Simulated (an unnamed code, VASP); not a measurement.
# Cross-check of SnC2 between VASP and the unnamed code

One calculation is typed for both programs; each brings its own data sets and cutoff. How far apart do they land? The cell is invented: As first built, before any earlier steps moved the atoms (in the runner's words): it takes the CaC2 structure with some of its atoms replaced by other elements, volume scaled by an estimate. It may not be a known or stable phase. The cell is taken from a series of VASP runs on this material, whose earlier steps may have relaxed, scaled or displaced it; both programs get it as it stands.

Method: plane waves, with VASP 6.6.1 beside it; band structure at HSEsol, in the unnamed code.

## 1. The structure

It takes space group R-3m (No. 166, trigonal). The conventional cell has a = 3.476 Å, b = 3.476 Å, c = 11.752 Å, α = 90.00°, β = 90.00°, γ = 120.00°. Nearest to Sn lie 6 C at 2.39 Å. Nearest to C lie 1 C at 1.33 Å and 3 Sn at 2.39 Å. As first built, before any earlier steps moved the atoms (in the runner's words): sites of the CaC2 structure (space group 166) filled with other elements, volume scaled by an estimate. Farther neighbours are not listed.

As a file:

```xyz
3
Lattice="1.7381 1.0035 3.9172 -1.7381 1.0035 3.9172 0.0000 -2.0070 3.9172" Properties=species:S:1:pos:R:3 pbc="T T T"
Sn    0.0000    0.0000    0.0000
C     0.0000    0.0000    6.5386
C     0.0000    0.0000    5.2130
```

## 2. VASP: band structure, HSEsol

With cell and atoms fixed, the geometry can't cause a difference; cores, projectors, grids and the points listed under the comparison can.

Lines of VASP's logs that name or quote its potential files are left out.

The run reads the wave functions of an earlier VASP run, which isn't shown here.

The input, INCAR:

```
SYSTEM = SnC2
PREC = Accurate
ENCUT = 520
EDIFF = 1E-06
NELM = 100
ISMEAR = 0
SIGMA = 0.02
LREAL = .FALSE.
ALGO = Normal
LHFCALC = .TRUE.
AEXX = 0.25
GGA = PS
HFSCREEN = 0.2
LASPH = .TRUE.
PRECFOCK = Fast
LORBIT = 11
LWAVE = .FALSE.
LCHARG = .FALSE.
KPAR = 4
```

The input, POSCAR:

```
SnC2
1.0
    1.7380881437      1.0034856749      3.9172199619
   -1.7380881437      1.0034856749      3.9172199619
    0.0000000000     -2.0069713498      3.9172199619
Sn C
1 2
Direct
    0.0000000000      0.0000000000      0.0000000000
    0.5564020805      0.5564020805      0.5564020805
    0.4435979195      0.4435979195      0.4435979195
```

The input, KPOINTS:

```
Automatic mesh
0
Gamma
5 5 5
0 0 0
```

The input, KPOINTS_OPT:

```
Line mode
10
Line-mode
Reciprocal
  0.00000000   0.00000000   0.00000000 GAMMA
  0.50000000   0.00000000   0.00000000 L

  0.50000000   0.00000000   0.00000000 L
  0.50000000   0.21041638  -0.21041638 B1

  0.78958362   0.50000000   0.21041638 B
  0.50000000   0.50000000   0.50000000 Z

  0.50000000   0.50000000   0.50000000 Z
  0.00000000   0.00000000   0.00000000 GAMMA

  0.00000000   0.00000000   0.00000000 GAMMA
  0.35520819   0.00000000  -0.35520819 X

  0.64479181   0.35520819   0.00000000 Q
  0.50000000   0.50000000   0.00000000 F

  0.50000000   0.50000000   0.00000000 F
  0.64479181   0.64479181   0.21041638 P1

  0.64479181   0.64479181   0.21041638 P1
  0.50000000   0.50000000   0.50000000 Z

  0.50000000   0.00000000   0.00000000 L
  0.78958362   0.35520819   0.35520819 P
```

The projector-augmented-wave data sets are Sn_d and C (PBE family, release 64).

The run is started by

```
mpirun -np 4 vasp_std
```

Numbers of over 12 decimals in the logs are rounded to 6 here.

The program printed:

```text
[banner, memory and clock lines left out]
running    4 mpi-ranks, on    1 nodes
 distrk:  each k-point on    1 cores,    4 groups
 distr:  one band on    1 cores,    1 groups

 POSCAR found type information on POSCAR SnC
 POSCAR found :  2 types and       3 ions
|                                                                             |
|               ----> ADVICE to this user running VASP <----                  |
|                                                                             |
|     You enforced a specific xc type in the INCAR file but a different       |
|     [... a line on the potential file left out ...]
|     I HOPE YOU KNOW WHAT YOU ARE DOING!                                     |
|                                                                             |

 LDA part: xc-table for (Slater+PW92), standard interpolation
 found WAVECAR, reading the header
 POSCAR, INCAR and KPOINTS ok, starting setup
 FFT: planning ... GRIDC
 FFT: planning ... GRID_SOFT
 FFT: planning ... GRID
 reading WAVECAR
 the WAVECAR file was read successfully
 initial charge from wavefunction
 entering main loop
       N       E                     dE             d eps       ncg     rms          rms(c)
DAV:   1    -0.233619001064E+02   -0.23362E+02   -0.63055E-01   717   0.579E+00    0.105E+00
DAV:   2    -0.233577760495E+02    0.41241E-02   -0.19080E-02   778   0.119E+00    0.599E-01
DAV:   3    -0.233561789846E+02    0.15971E-02   -0.85009E-03   717   0.567E-01    0.321E-01
DAV:   4    -0.233561533868E+02    0.25598E-04   -0.10437E-03   739   0.251E-01    0.199E-01
DAV:   5    -0.233560641270E+02    0.89260E-04   -0.11838E-04   799   0.137E-01    0.122E-01
DAV:   6    -0.233560392846E+02    0.24842E-04   -0.47100E-05   810   0.658E-02    0.724E-02
DAV:   7    -0.233560334878E+02    0.57968E-05   -0.87429E-06   814   0.249E-02    0.423E-02
DAV:   8    -0.233560314714E+02    0.20164E-05   -0.13229E-06   558   0.103E-02    0.251E-02
DAV:   9    -0.233560308595E+02    0.61193E-06   -0.66346E-07   467   0.747E-03
   1 F= -.23356031E+02 E0= -.23355861E+02  d E =-.339282E-03
 Start KPOINTS_OPT (optional k-point list driver)
k-point batch [1-19\90]
       N       E                     dE             ncg
DAV:   1     0.526871289943E+03   -0.11988E+05      584
DAV:   2    -0.281690390440E+04   -0.33438E+04      612
DAV:   3    -0.313124284660E+04   -0.31434E+03      654
DAV:   4    -0.314574067083E+04   -0.14498E+02      759
DAV:   5    -0.314612843037E+04   -0.38776E+00      837
DAV:   6    -0.314614015094E+04   -0.11721E-01      805
DAV:   7    -0.314614058826E+04   -0.43732E-03      848
DAV:   8    -0.314614060488E+04   -0.16619E-04      669
DAV:   9    -0.314614060532E+04   -0.44117E-06      579
[...]
k-point batch [77-90\90]
       N       E                     dE             ncg
DAV:   1     0.386034739664E+04   -0.95988E+04      434
DAV:   2     0.145097963530E+04   -0.24094E+04      476
DAV:   3     0.119381448411E+04   -0.25717E+03      504
DAV:   4     0.118310804948E+04   -0.10706E+02      511
DAV:   5     0.118286064460E+04   -0.24740E+00      639
DAV:   6     0.118285458798E+04   -0.60566E-02      572
DAV:   7     0.118285449811E+04   -0.89869E-04      590
DAV:   8     0.118285449669E+04   -0.14167E-05      406
DAV:   9     0.118285449657E+04   -0.11978E-06      406
```

OUTCAR, selected parts (step 2):

```text
ion  position               nearest neighbor table
   1  0.000  0.000  0.000-   2 2.39   2 2.39   3 2.39   3 2.39   2 2.39   3 2.39
   2  0.556  0.556  0.556-   3 1.33   1 2.39   1 2.39   1 2.39
   3  0.444  0.444  0.444-   2 1.33   1 2.39   1 2.39   1 2.39

  LATTYP: Found a trigonal (rhomboedric) cell.
 ALAT       =     4.4014254651
 COS(alpha) =     0.6881204519

 Subroutine GETGRP returns: Found 12 space group operations
 (whereof 12 operations were pure point group operations)

The static configuration has the point symmetry D_3d.

 Found     19 irreducible k-points:

   k-points           NKPTS =     19   k-points in BZ     NKDIM =    125   number of bands    NBANDS=     15

   dimension x,y,z NGX =    36 NGY =   36 NGZ =   36
   dimension x,y,z NGXF=    72 NGYF=   72 NGZF=   72

   ENCUT  =  520.0 eV  38.22 Ry    6.18 a.u.   8.18  8.18  8.18*2*pi/ulx,y,z

   NELECT =      22.0000    total number of electrons

 k-points in reciprocal lattice and weights: Automatic mesh
   0.00000000  0.00000000  0.00000000       0.008
   0.20000000  0.00000000  0.00000000       0.048
   0.40000000 -0.00000000 -0.00000000       0.048
   0.20000000  0.20000000  0.00000000       0.048
   0.40000000  0.20000000 -0.00000000       0.096
  -0.40000000  0.20000000  0.00000000       0.096
  -0.20000000  0.20000000  0.00000000       0.048
   0.40000000  0.40000000 -0.00000000       0.048
  -0.40000000  0.40000000  0.00000000       0.048
[...]
0.40000000  0.40000000  0.40000000       0.016
  -0.40000000  0.40000000  0.40000000       0.048

  exchange ACFDT corr.  =         0.00000000  see jH, gK, PRB 81, 115126

 average (electrostatic) potential at core
       1 -93.4460       2 -43.9195       3 -43.9195

 E-fermi :   6.7755

 k-point     1 :       0.0000    0.0000    0.0000
  band No.  band energies     occupation
    ...
      6     -10.4440      2.00000
      7      -2.7664      2.00000
      8      -0.9651      2.00000
      9       3.9671      2.00000
     10       3.9671      2.00000
     11      10.9279      0.00000
     12      10.9279      0.00000
     13      11.1557      0.00000
     14      13.1052      0.00000
     15      14.8013      0.00000

 k-point     2 :       0.2000    0.0000    0.0000
  band No.  band energies     occupation
    ...
      6     -10.0301      2.00000
      7      -2.9204      2.00000
      8      -0.2655      2.00000
      9       2.6832      2.00000
     10       3.9271      2.00000
     11       8.3080      0.00000
     12       9.1068      0.00000
     13      10.6402      0.00000
     14      13.4253      0.00000
     15      15.8677      0.00000

 k-point     3 :       0.4000   -0.0000   -0.0000
  band No.  band energies     occupation
    ...
      7      -2.9899      2.00000
      8       0.4227      2.00000
      9       0.9928      2.00000
     10       3.9615      2.00000
     11       6.4248      2.00000
     12       7.2732      0.00000
     13       9.0888      0.00000
     14      12.6183      0.00000
     15      15.6340      0.00000

  energy-cutoff  :      520.00
  volume of cell :       40.99
      direct lattice vectors                 reciprocal lattice vectors
     1.738088144  1.003485675  3.917219962     0.287672407  0.166087739  0.085094362
    -1.738088144  1.003485675  3.917219962    -0.287672407  0.166087739  0.085094362
     0.000000000 -2.006971350  3.917219962     0.000000000 -0.332175478  0.085094362

 POSITION                                       TOTAL-FORCE (eV/Angst)
 -----------------------------------------------------------------------------------
      0.00000      0.00000      0.00000         0.000000     -0.000000     -0.000000
      0.00000      0.00000      6.53865         0.000000      0.000000     -0.542799
      0.00000      0.00000      5.21301         0.000000     -0.000000      0.542799
 -----------------------------------------------------------------------------------
    total drift:                                0.000000     -0.000000     -0.000001

  FREE ENERGIE OF THE ION-ELECTRON SYSTEM (eV)
  ---------------------------------------------------
  free  energy   TOTEN  =       -23.3560308595 eV

  energy  without entropy=      -23.3556915773  energy(sigma->0) =      -23.35586122

 total charge
# of ion       s       p       d       tot
------------------------------------------
    1        1.167   1.001  10.114  12.282
    2        0.899   1.539   0.000   2.438
    3        0.899   1.539   0.000   2.438
--------------------------------------------------
tot          2.965   4.079  10.114  17.159

[... 3 further parts left out ...]
```

Spin-orbit coupling is off here; with elements this heavy it splits and shifts levels by tenths of an eV or more.

[end of part 1 of 2]

[Lines on the potential files, build, host, timing and source positions are cut from VASP's logs without a mark.]

[Logs are printed without paths, hosts, clocks, repeated set-up lines and the standing remarks that a program may print on its own settings, such as how far it seeks lower states.]

[Hosts, paths, dates, database ids (printed as entryN), source tags and the programs' standing remarks are cut or masked in the printed files.]
